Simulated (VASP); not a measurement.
# GaN with LDA: from relaxation to properties, part 7 of 8

How well does LDA reproduce what experiment finds for GaN? The cell is relaxed first, and properties follow on it. The start is a cell from a database of measured crystal structures.

VASP 6.6.1, plane waves and PAW; the level of theory is named at each step.

Still holding for the runs below: Spin-orbit coupling is off here; it would split degenerate levels.

So far, gap on the k-mesh (eV): step 2 (full relaxation (LDA)) 2.11; step 6 (total and projected DOS (LDA)) 2.11; step 8 (independent-particle dielectric function (LDA)) 2.11; step 10 (starting orbitals for the hybrid) 2.10.

The database entry behind the starting cell differs from later determinations by our own check (about 0.3 % short, ideal inner coordinate), so it need not match the best structure at ambient conditions.

### 11. Band structure (HSE06)

This step: HSE06; plane waves and PAW (Ga_d, N) (VASP 6.6.1).

HSE06 mixes in a quarter of exact exchange at short range, at far higher cost; in semiconductors this cures much of the gap error, while metals seldom gain.

File INCAR:

```
SYSTEM = GaN
PREC = Accurate
ENCUT = 520
EDIFF = 1E-06
NELM = 100
ISMEAR = 0
SIGMA = 0.05
LREAL = .FALSE.
ALGO = Normal
LHFCALC = .TRUE.
AEXX = 0.25
GGA = PE
HFSCREEN = 0.2
LASPH = .TRUE.
NBANDS = 24
PRECFOCK = Fast
LORBIT = 11
LWAVE = .FALSE.
LCHARG = .FALSE.
KPAR = 4
```

File POSCAR:

```
GaN
1.0
    3.1572096375      0.0000000000      0.0000000000
   -1.5786048187      2.7342237511      0.0000000000
    0.0000000000      0.0000000000      5.1484463603
Ga N
2 2
Direct
    0.3333333333      0.6666666667      0.9993965707
    0.6666666667      0.3333333333      0.4993965707
    0.3333333333      0.6666666667      0.3756034293
    0.6666666667      0.3333333333      0.8756034293
```

File KPOINTS:

```
Automatic mesh
0
Gamma
5 5 3
0 0 0
```

File KPOINTS_OPT:

```
Line mode
6
Line-mode
Reciprocal
  0.00000000   0.00000000   0.00000000 GAMMA
  0.50000000   0.00000000   0.00000000 M

  0.50000000   0.00000000   0.00000000 M
  0.33333333   0.33333333   0.00000000 K

  0.33333333   0.33333333   0.00000000 K
  0.00000000   0.00000000   0.00000000 GAMMA

  0.00000000   0.00000000   0.00000000 GAMMA
  0.00000000   0.00000000   0.50000000 A

  0.00000000   0.00000000   0.50000000 A
  0.50000000   0.00000000   0.50000000 L

  0.50000000   0.00000000   0.50000000 L
  0.33333333   0.33333333   0.50000000 H

  0.33333333   0.33333333   0.50000000 H
  0.00000000   0.00000000   0.50000000 A

  0.50000000   0.00000000   0.50000000 L
  0.50000000   0.00000000   0.00000000 M

  0.33333333   0.33333333   0.00000000 K
  0.33333333   0.33333333   0.50000000 H
```

PAW data sets: Ga_d and N (LDA family, release 64).

The WAVECAR or CHGCAR of an earlier step is read.

Run with:

```
$ mpirun -np 4 vasp_std
```

What it wrote:

```text
[banner, memory and clock lines left out]
running    4 mpi-ranks, on    1 nodes
 distrk:  each k-point on    1 cores,    4 groups
 distr:  one band on    1 cores,    1 groups

 POSCAR found type information on POSCAR GaN
 POSCAR found :  2 types and       4 ions
|                                                                             |
|               ----> ADVICE to this user running VASP <----                  |
|                                                                             |
|     You enforced a specific xc type in the INCAR file but a different       |
|     [... a line on the potential file left out ...]
|     I HOPE YOU KNOW WHAT YOU ARE DOING!                                     |
|                                                                             |

 LDA part: xc-table for (Slater+PW92), standard interpolation
 found WAVECAR, reading the header
 POSCAR, INCAR and KPOINTS ok, starting setup
 FFT: planning ... GRIDC
 FFT: planning ... GRID_SOFT
 FFT: planning ... GRID
 reading WAVECAR
 the WAVECAR file was read successfully
 initial charge from wavefunction
 entering main loop
       N       E                     dE             d eps       ncg     rms          rms(c)
DAV:   1    -0.295930132812E+02   -0.29593E+02   -0.23870E+00   672   0.364E+01    0.125E+00
DAV:   2    -0.295691062016E+02    0.23907E-01   -0.21982E-01   752   0.815E+00    0.817E-01
DAV:   3    -0.295565798476E+02    0.12526E-01   -0.39606E-02   752   0.303E+00    0.481E-01
DAV:   4    -0.295558792581E+02    0.70059E-03   -0.67422E-03   840   0.100E+00    0.265E-01
DAV:   5    -0.295554952538E+02    0.38400E-03   -0.51812E-04   776   0.332E-01    0.145E-01
DAV:   6    -0.295553511840E+02    0.14407E-03   -0.15310E-04   560   0.107E-01    0.741E-02
DAV:   7    -0.295553048882E+02    0.46296E-04   -0.22337E-05   672   0.505E-02    0.403E-02
DAV:   8    -0.295552881221E+02    0.16766E-04   -0.54650E-06   592   0.301E-02    0.232E-02
DAV:   9    -0.295552827020E+02    0.54200E-05   -0.35239E-06   584   0.182E-02    0.133E-02
DAV:  10    -0.295552809616E+02    0.17405E-05   -0.90651E-07   312   0.884E-03    0.792E-03
DAV:  11    -0.295552803819E+02    0.57965E-06   -0.51469E-07   288   0.644E-03
   1 F= -.29555280E+02 E0= -.29555280E+02  d E =-.153493E-10
 Start KPOINTS_OPT (optional k-point list driver)
k-point batch [1-10\54]
       N       E                     dE             ncg
DAV:   1     0.108252551491E+04   -0.90038E+04      512
DAV:   2    -0.195639009842E+04   -0.30389E+04      496
DAV:   3    -0.234387565427E+04   -0.38749E+03      552
DAV:   4    -0.236238358374E+04   -0.18508E+02      640
DAV:   5    -0.236279072993E+04   -0.40715E+00      592
DAV:   6    -0.236280302433E+04   -0.12294E-01      768
DAV:   7    -0.236280330540E+04   -0.28107E-03      600
DAV:   8    -0.236280330936E+04   -0.39548E-05      520
DAV:   9    -0.236280330951E+04   -0.14911E-06      408
[...]
k-point batch [51-54\54]
       N       E                     dE             ncg
DAV:   1     0.918542030600E+04   -0.58935E+04      208
DAV:   2     0.806340577198E+04   -0.11220E+04      200
DAV:   3     0.793366341813E+04   -0.12974E+03      248
DAV:   4     0.792840681988E+04   -0.52566E+01      232
DAV:   5     0.792830792153E+04   -0.98898E-01      232
DAV:   6     0.792830423850E+04   -0.36830E-02      304
DAV:   7     0.792830418824E+04   -0.50266E-04      232
DAV:   8     0.792830418786E+04   -0.37684E-06      160
```

Run time: 40 min. Hardware: 4 MPI ranks of AMD EPYC 7R43, shared host; peak memory 1 GiB.

OUTCAR, selected parts (step 11):

```text
   k-points           NKPTS =     10   k-points in BZ     NKDIM =     75   number of bands    NBANDS=     24

   NELECT =      36.0000    total number of electrons

  exchange ACFDT corr.  =         0.00000000  see jH, gK, PRB 81, 115126

 E-fermi :   5.0838

 k-point     1 :       0.0000    0.0000    0.0000
  band No.  band energies     occupation
    ...
     14       3.7238      2.00000
     15       3.7238      2.00000
     16       4.8281      2.00000
     17       4.8734      2.00000
     18       4.8734      2.00000
     19       8.2889      0.00000
     20      10.7991      0.00000
     21      16.0367      0.00000
     22      16.5389      0.00000
     23      16.5389      0.00000
    ...

 POSITION                                       TOTAL-FORCE (eV/Angst)
 -----------------------------------------------------------------------------------
     -0.00000      1.82282      5.14534        -0.000000     -0.000000     -0.031369
      1.57860      0.91141      2.57112         0.000000      0.000000     -0.031369
     -0.00000      1.82282      1.93377         0.000000     -0.000000      0.031369
      1.57860      0.91141      4.50800         0.000000     -0.000000      0.031369
 -----------------------------------------------------------------------------------
    total drift:                                0.000002     -0.000002      0.000041

  FREE ENERGIE OF THE ION-ELECTRON SYSTEM (eV)
  ---------------------------------------------------
  free  energy   TOTEN  =       -29.5552803819 eV

  energy  without entropy=      -29.5552803819  energy(sigma->0) =      -29.55528038

[... 8 parts as in an earlier step ...]

[... 8 further parts left out ...]
```

The PAW data sets were made with LDA, a small mismatch for this functional.

This step gave:

* SCF cycles: 11
* free energy (TOTEN): -29.56 eV
* Fermi energy: 5.084 eV
* least gap on mesh and path: 3.415 eV
* least direct gap on mesh and path: 3.415 eV

Electronic bands along the path, in eV, zero at the valence-band top; v1 is the highest filled band, c1 the lowest empty one:

```tsv
point	v4	v3	v2	v1	c1	c2	c3	c4
Γ	-1.15	-0.05	0.00	0.00	3.42	5.93	11.16	11.67
0.60 of the way	-3.81	-2.48	-1.13	-0.72	6.26	7.49	8.52	10.34
M	-4.63	-3.04	-2.43	-1.11	6.47	7.13	7.57	10.73
0.40 of the way	-4.55	-3.74	-2.54	-1.80	7.01	7.65	8.15	10.61
K	-5.76	-3.30	-3.30	-3.04	6.33	9.90	9.90	10.11
0.60 of the way	-3.14	-2.00	-0.72	-0.65	5.82	8.20	9.46	9.58
Γ	-1.15	-0.05	0.00	0.00	3.42	5.93	11.16	11.67
0.40 of the way	-1.05	-1.05	-0.12	-0.12	4.27	6.01	10.85	11.66
A	-0.59	-0.59	-0.59	-0.59	5.90	5.90	10.26	10.26
0.60 of the way	-2.34	-2.34	-1.67	-1.67	6.52	6.52	9.62	9.62
L	-2.15	-2.15	-2.10	-2.10	5.79	5.79	9.53	9.53
0.60 of the way	-3.88	-3.88	-1.72	-1.72	7.14	7.14	9.76	9.76
H	-4.65	-4.65	-1.64	-1.64	8.07	8.07	8.81	8.81
0.60 of the way	-2.16	-2.16	-1.57	-1.57	7.19	7.19	9.31	9.31
A	-0.59	-0.59	-0.59	-0.59	5.90	5.90	10.26	10.26
jump to L	-2.15	-2.15	-2.10	-2.10	5.79	5.79	9.53	9.53
0.60 of the way	-3.93	-2.88	-2.01	-1.32	5.92	6.52	9.02	9.95
M	-4.63	-3.04	-2.43	-1.11	6.47	7.13	7.57	10.73
jump to K	-5.76	-3.30	-3.30	-3.04	6.33	9.90	9.90	10.11
0.40 of the way	-5.64	-3.40	-2.67	-2.67	6.89	9.29	9.29	9.95
H	-4.65	-4.65	-1.64	-1.64	8.07	8.07	8.81	8.81
```

Of the projections kept (Ga, N), the largest for each band there; the rest of the weight can lie on other orbitals:

```tsv
point	v4	v3	v2	v1	c1	c2	c3	c4
Γ	N 0.70	N 0.77	N 0.77	N 0.77	N 0.59	Ga 0.73	N 0.81	Ga 1.00
M	N 0.55	N 0.65	N 0.63	N 0.71	Ga 0.90	Ga 0.64	Ga 0.54	N 0.62
K	Ga 0.56	N 0.61	N 0.61	N 0.62	Ga 0.91	N 0.54	N 0.54	N 0.68
Γ	N 0.70	N 0.77	N 0.77	N 0.77	N 0.59	Ga 0.73	N 0.81	Ga 1.00
A	N 0.73	N 0.73	N 0.73	N 0.73	N 0.53	N 0.53	Ga 0.64	Ga 0.64
L	N 0.67	N 0.67	N 0.67	N 0.67	Ga 0.75	Ga 0.75	Ga 0.84	Ga 0.84
```

The electronic bands as a text plot (rows in eV, shown from -7.8 to 8.8 only):

```
    8.5 |    ++   ++      ++                   +               ++
    7.8 |  ++++++++     ++                    ++++          +  +
    7.1 |      ++++   ++++  ++       ++      +    ++++      + +
    6.4 | +  ++++  +++           +  +  +    +         ++ +++++
    5.7 |+                ++  +++ ++    ++++            ++++
    5.0 |  ++                    +
    4.3 | +                 ++  +
    3.6 |+                    ++
    2.9 |
    2.3 |
    1.6 |
    0.9 |
    0.2 |**                 *****
   -0.5 | *****           **** * ****                 ***
   -1.2 |**  *****      **  ******  ***               **   **
   -1.9 | ***  *  *     ******   *   *****************   ***   **
   -2.6 |  ********** **               *   *      **     **** *
   -3.3 |  **   **  **  ****                *             * ***
   -4.0 |    **   *** **  **      ***        *  **    ***  *   **
   -4.7 |      *****  ****           **       **    **      *
   -5.3 |    ***  ***                  *                      ***
   -6.0 |       **  ******       *                **       ****
   -6.7 |    *******      **    *       **   *****       ** *  **
   -7.4 |****               ****          ***            ***
         Γ      M    K        Γ   A       L    H       A|L M|K  H
```

The gap moves by +1.31 eV against LDA, which ran on another mesh.

(Continued in part 8 of 8.)

[Lines on the potential files, build, host, timing and source positions are cut from VASP's logs without a mark.]

[Logs are printed without paths, hosts, clocks, repeated set-up lines and the standing remarks that a program may print on its own settings, such as how far it seeks lower states.]

[Hosts, paths, dates, database ids (printed as entryN), source tags and the programs' standing remarks are cut or masked in the printed files.]

[A measured line is paired with the nearest computed mode of its activity, which favours agreement.]

[In band tables of VASP the shares of atoms and orbitals are scaled to a sum of 1 inside the atoms' spheres.]
